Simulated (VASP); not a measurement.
# YAu2 (I4/mmm) in VASP: a series of runs

YAu2 is run at these levels: PBEsol; tasks: single point.

Program: VASP 6.6.1. These are calculated values, not measurements. Logs are shortened: lines on timing, memory, paths and dates and some standing lists are left out, and cuts for length are marked.

## 1. The cell of the first run

It takes space group I4/mmm (No. 139, tetragonal). Conventional cell: a = 3.621 Å, b = 3.621 Å, c = 8.784 Å, α = 90.00°, β = 90.00°, γ = 90.00°. Within 3.9 Å of Y (site symmetry 4/mmm) lie 10 Au at 2.94 Å and 4 Y at 3.62 Å. Within 3.8 Å of Au (site symmetry 4mm) lie 9 Au at 2.90 to 3.62 Å and 5 Y at 2.94 Å.

## 2. Single point, PBEsol

The input, INCAR:

```
PREC = Accurate ; ENCUT = 520
EDIFF = 1E-6 ; ISMEAR = 0
SIGMA = 0.15 ; LREAL = False
LASPH = True ; NELM = 80
ALGO = Normal ; ISIF = 2
LWAVE = False ; LCHARG = False
GGA = PS ; NBANDS = 24
```

The input, KPOINTS:

```
Automatic mesh
0
Gamma
  11 11 11
```

The input, POSCAR:

```
YAu2
1.0
   -1.8103846218      1.8103846218      4.3918415555
    1.8103846218     -1.8103846218      4.3918415555
    1.8103846218      1.8103846218     -4.3918415555
Y Au
1 2
Direct
    0.0000000000      0.0000000000      0.0000000000
    0.6651470000      0.6651470000      0.0000000000
    0.3348530000      0.3348530000      0.0000000000
```

Potentials or basis: VASP PAW PBE potentials, release 64 (Y_sv, Au).

Run with:

```
> cat potpaw_PBE.64/Y_sv/POTCAR potpaw_PBE.64/Au/POTCAR > POTCAR
> mpirun -np 1 vasp_std > vasp.out
```

OUTCAR:

```text
PREC = Accurate
   ENCUT = 520
   EDIFF = 1E-6
   ISMEAR = 0
   LREAL = False
   LASPH = True
   NELM = 80
   ISIF = 2
   GGA = PS

 ion  position               nearest neighbor table
   1  0.000  0.000  0.000-   2 2.94   3 2.94   2 2.94   3 2.94   2 2.94   2 2.94   2 2.94   3 2.94
                             3 2.94   3 2.94
   2  0.665  0.665  0.000-   3 2.90   1 2.94   1 2.94   1 2.94   1 2.94   1 2.94   3 2.96   3 2.96
                             3 2.96   3 2.96
   3  0.335  0.335  0.000-   2 2.90   1 2.94   1 2.94   1 2.94   1 2.94   1 2.94   2 2.96   2 2.96
                             2 2.96   2 2.96

  LATTYP: Found a body centered tetragonal cell.
 ALAT       =     3.6207692436
 C/A-ratio  =     2.4259162957

  Lattice vectors:

 A1 = (  -1.8103846218,   1.8103846218,   4.3918415555)
 A2 = (   1.8103846218,  -1.8103846218,   4.3918415555)
 A3 = (   1.8103846218,   1.8103846218,  -4.3918415555)

Analysis of symmetry for initial positions (statically):
=====================================================================
 Subroutine PRICEL returns:
 Original cell was already a primitive cell.

 Routine SETGRP: Setting up the symmetry group for a
 body centered tetragonal supercell.

 Subroutine GETGRP returns: Found 16 space group operations
 (whereof 16 operations were pure point group operations)
 out of a pool of 16 trial point group operations.

The static configuration has the point symmetry D_4h.

Analysis of symmetry for dynamics (positions and initial velocities):
=====================================================================
 Subroutine PRICEL returns:
 Original cell was already a primitive cell.

 Routine SETGRP: Setting up the symmetry group for a
 body centered tetragonal supercell.

 Subroutine GETGRP returns: Found 16 space group operations
 (whereof 16 operations were pure point group operations)
 out of a pool of 16 trial point group operations.

The dynamic configuration has the point symmetry D_4h.

 Subroutine INISYM returns: Found 16 space group operations
 (whereof 16 operations are pure point group operations),
 and found     1 'primitive' translations

----------------------------------------------------------------------------------------

                                     Primitive cell

  volume of cell :      57.5769

  direct lattice vectors                    reciprocal lattice vectors
[... 81 lines left out ...]
   ISTART =      0    job   : 0-new  1-cont  2-samecut
   ICHARG =      2    charge: 1-file 2-atom 10-const
   ISPIN  =      1    spin polarized calculation?
   LNONCOLLINEAR =      F non collinear calculations
   LSORBIT =      F    spin-orbit coupling
   LASPH  =      T    aspherical Exc in radial PAW
   ENCUT  =  520.0 eV  38.22 Ry    6.18 a.u.   9.45  9.45  9.45*2*pi/ulx,y,z
   NELM   =     80;   NELMIN=  2; NELMDL= -5     # of ELM steps
   EDIFF  = 0.1E-05   stopping-criterion for ELM
   LREAL  =      F    real-space projection
   EDIFFG = 0.1E-04   stopping-criterion for IOM
   NSW    =      0    number of steps for IOM
   IBRION =     -1    ionic relax: 0-MD 1-quasi-New 2-CG
   NFREE  =      0    steps in history (QN), initial steepest desc. (CG)
   ISIF   =      2    stress and relaxation
   ISYM   =      2    0-nonsym 1-usesym 2-fastsym
   POTIM  = 0.5000    time-step for ionic-motion
   TEBEG  =    0.0;   TEEND  =   0.0 temperature during run
   PSTRESS=    0.0 pullay stress
   NELECT =      33.0000    total number of electrons
   NUPDOWN=      -1.0000    fix difference up-down
   EMIN   =  10.00;   EMAX   =-10.00  energy-range for DOS
   EFERMI =   0.00;   METHOD = LEGACY
   ISMEAR =     0;   SIGMA  =   0.15  broadening in eV -4-tet -1-fermi 0-gaus
   EFERMI_NEDOS =   21; number of points for ismear=-14 and -15
   IALGO  =     38    algorithm
   IMIX   =      4    mixing-type and parameters
     AMIX     =   0.40;   BMIX     =  1.00
     AMIX_MAG =   1.60;   BMIX_MAG =  1.00
  volume/ion in A,a.u.               =      19.19       129.52
  Fermi-wavevector in a.u.,A,eV,Ry     =   1.359868  2.569778 25.160444  1.849240
  Thomas-Fermi vector in A             =   2.486579
   LORBIT       =      0    0 simple, 1 ext, 2 COOP (PROOUT), +10 PAW based schemes
   GGA     = PS    functional components
   LHFCALC =     F    Hartree Fock is set to
   AEXX    =    0.0000 exact exchange contribution
   IVDW    =     0    specifies the selected vdW correction
   LEPSILON=     F    determine dielectric tensor
   LRPA    =     F    only Hartree local field effects (RPA)
 non-spin polarized calculation
 Gauss-broadening in eV      SIGMA  =   0.15
  energy-cutoff  :      520.00
  volume of cell :       57.58
 maximum number of plane-waves:      1574
 NGX is ok and might be reduce to    40
   NGX = 19   NGY = 19   NGZ = 19

 number of electron      33.0000000 magnetization

 Free energy of the ion-electron system (eV)
  ---------------------------------------------------
  ext. energy  EPLUGINS =         0.00000000
  ---------------------------------------------------
  free energy    TOTEN  =       -17.24015578 eV

  energy without entropy =      -17.22736171  energy(sigma->0) =      -17.23375874

 E-fermi :   7.7476     XC(G=0): -12.0840

 val. band max:        7.7231813054   @ k =  -0.1818   0.1818   0.1818
 cond. band min:       7.7546421558   @ k =  -0.3636  -0.4545   0.0909
 fundamental gap:      0.0314608504
 Fermi energy:         7.7475938437

 k-point     1 :       0.0000    0.0000    0.0000
  band No.  band energies     occupation
      1     -34.5014      2.00000
      2     -14.6450      2.00000
      3     -14.4866      2.00000
      4     -14.4866      2.00000
      5      -0.9300      2.00000
      6       1.7801      2.00000
[... 637 lines left out ...]
     23      15.7863      0.00000
     24      16.5206      0.00000

 [... further k-points ...]
[... 5 lines left out ...]
  --------------------------------------------------------------------------------------
  -------------------------------------------------------------------------------------
  Total        2.2275799      2.2275799      2.6600832      0.0000000      0.0000000     -0.0000000
  in kB       61.9862715     61.9862715     74.0214256      0.0000000      0.0000000     -0.0000000
  external PRESSURE =      65.9979895 kB  Pullay stress =       0.0000000 kB

 VOLUME and BASIS-vectors are now :
 -----------------------------------------------------------------------------
  energy-cutoff  :      520.00
  volume of cell :       57.58
      direct lattice vectors                 reciprocal lattice vectors
    -1.810384622  1.810384622  4.391841556     0.000000000  0.276184405  0.113847459
     1.810384622 -1.810384622  4.391841556     0.276184405  0.000000000  0.113847459
     1.810384622  1.810384622 -4.391841556     0.276184405  0.276184405  0.000000000

 POSITION                                       TOTAL-FORCE (eV/Angst)
 -----------------------------------------------------------------------------------
      0.00000      0.00000      0.00000        -0.000000     -0.000000      0.000000
      0.00000      0.00000      5.84244        -0.000000     -0.000000      0.154079
      0.00000      0.00000      2.94124         0.000000      0.000000     -0.154079
 -----------------------------------------------------------------------------------
    total drift:                                0.000000      0.000000     -0.000000

  FREE ENERGIE OF THE ION-ELECTRON SYSTEM (eV)
  ---------------------------------------------------
  free  energy   TOTEN  =       -17.2401557752 eV

  energy  without entropy=      -17.2273617051  energy(sigma->0) =      -17.23375874
```

stdout:

```text
POSCAR found type information on POSCAR Y Au
 POSCAR found :  2 types and       3 ions
 scaLAPACK will be used
 -----------------------------------------------------------------------------
|                                                                             |
|                                                                             |
|     You enforced a specific xc type in the INCAR file but a different       |
|     I HOPE YOU KNOW WHAT YOU ARE DOING!                                     |
|                                                                             |
 -----------------------------------------------------------------------------

 LDA part: xc-table for (Slater+PW92), standard interpolation
 POSCAR, INCAR and KPOINTS ok, starting setup
 FFT: planning ... GRIDC
 FFT: planning ... GRID_SOFT
 FFT: planning ... GRID
 WAVECAR not read
 entering main loop
```

Wall time 2.8 min (1 thread of Intel Xeon 6975P-C (Granite Rapids), shared host); peak memory 0.37 GiB.

What came out:

```yaml
Free_energy: -17.2402 eV
Pressure: 6.6 GPa
Largest_force: 0.154 eV/Å
Band_gap_on_the_k_mesh: zero (an odd number of electrons rules out a gap without spin polarisation)
```

Forces on the atoms (eV/Å):
```
Y    0.000  0.000  0.000
Au   0.000  0.000  0.154
Au   0.000  0.000 -0.154
```

Levels at points of the mesh, in eV from the Fermi level:
| k point | band 14 | band 15 | band 16 | band 17 | band 18 | band 19 |
| --- | --- | --- | --- | --- | --- | --- |
| (0.00, 0.00, 0.00) | -4.51 | -3.51 | -1.16 | 1.38 | 1.71 | 1.71 |

Caveat: the cell stands under pressure; the PAW data sets were made with another functional, which shifts forces and pressure a little; spin-orbit coupling is left out, which moves the levels of the heavy elements.

## 3. Single point, PBEsol

This run uses another cell than the first one, of 19.75 Å³/atom.

The input, INCAR:

```
ALGO = Normal ; EDIFF = 1E-7
ENCUT = 520 ; GGA = PS
ISIF = 2 ; ISMEAR = 0
LASPH = T ; LCHARG = F
LREAL = F ; LWAVE = F
NBANDS = 24 ; NELM = 80
PREC = Accurate ; SIGMA = 0.15
```

The input, KPOINTS:

```
k-points
0
Gamma
  11 11 11
```

The input, POSCAR:

```
YAu2
1.0
   -1.8277099293      1.8277099293      4.4338713011
    1.8277099293     -1.8277099293      4.4338713011
    1.8277099293      1.8277099293     -4.4338713011
Y Au
1 2
Direct
    0.0000000000      0.0000000000      0.0000000000
    0.6651470000      0.6651470000      0.0000000000
    0.3348530000      0.3348530000      0.0000000000
```

Potentials or basis: VASP PAW PBE potentials, release 64 (Y_sv, Au).

Run with:

```
> cat potpaw_PBE.64/Y_sv/POTCAR potpaw_PBE.64/Au/POTCAR > POTCAR
> mpirun -np 1 vasp_std > vasp.out
```

Wall time 2.7 min (1 thread of Intel Xeon 6975P-C (Granite Rapids), shared host); peak memory 0.38 GiB.

The run converged. Its results:

- Free energy: -17.2884 eV
- Pressure: 2.6 GPa
- Largest force: 0.109 eV/Å
- Band gap on the k mesh: zero (an odd number of electrons rules out a gap without spin polarisation)

Forces on the atoms (eV/Å):
```
Y    0.000  0.000  0.000
Au   0.000  0.000  0.109
Au   0.000  0.000 -0.109
```

Stress tensor (GPa, compression positive):
```
2.45 0.00 0.00
0.00 2.45 0.00
0.00 0.00 2.94
```

Levels at points of the mesh, in eV from the Fermi level:
```csv
k point,band 14,band 15,band 16,band 17,band 18,band 19
"(0.00, 0.00, 0.00)",-4.42,-3.46,-1.11,1.35,1.71,1.71
```

Caveat: the PAW data sets were made with another functional, which shifts forces and pressure a little; spin-orbit coupling is left out, which moves the levels of the heavy elements.

The gap in the log of VASP goes by the Fermi energy; the results here count the filled bands.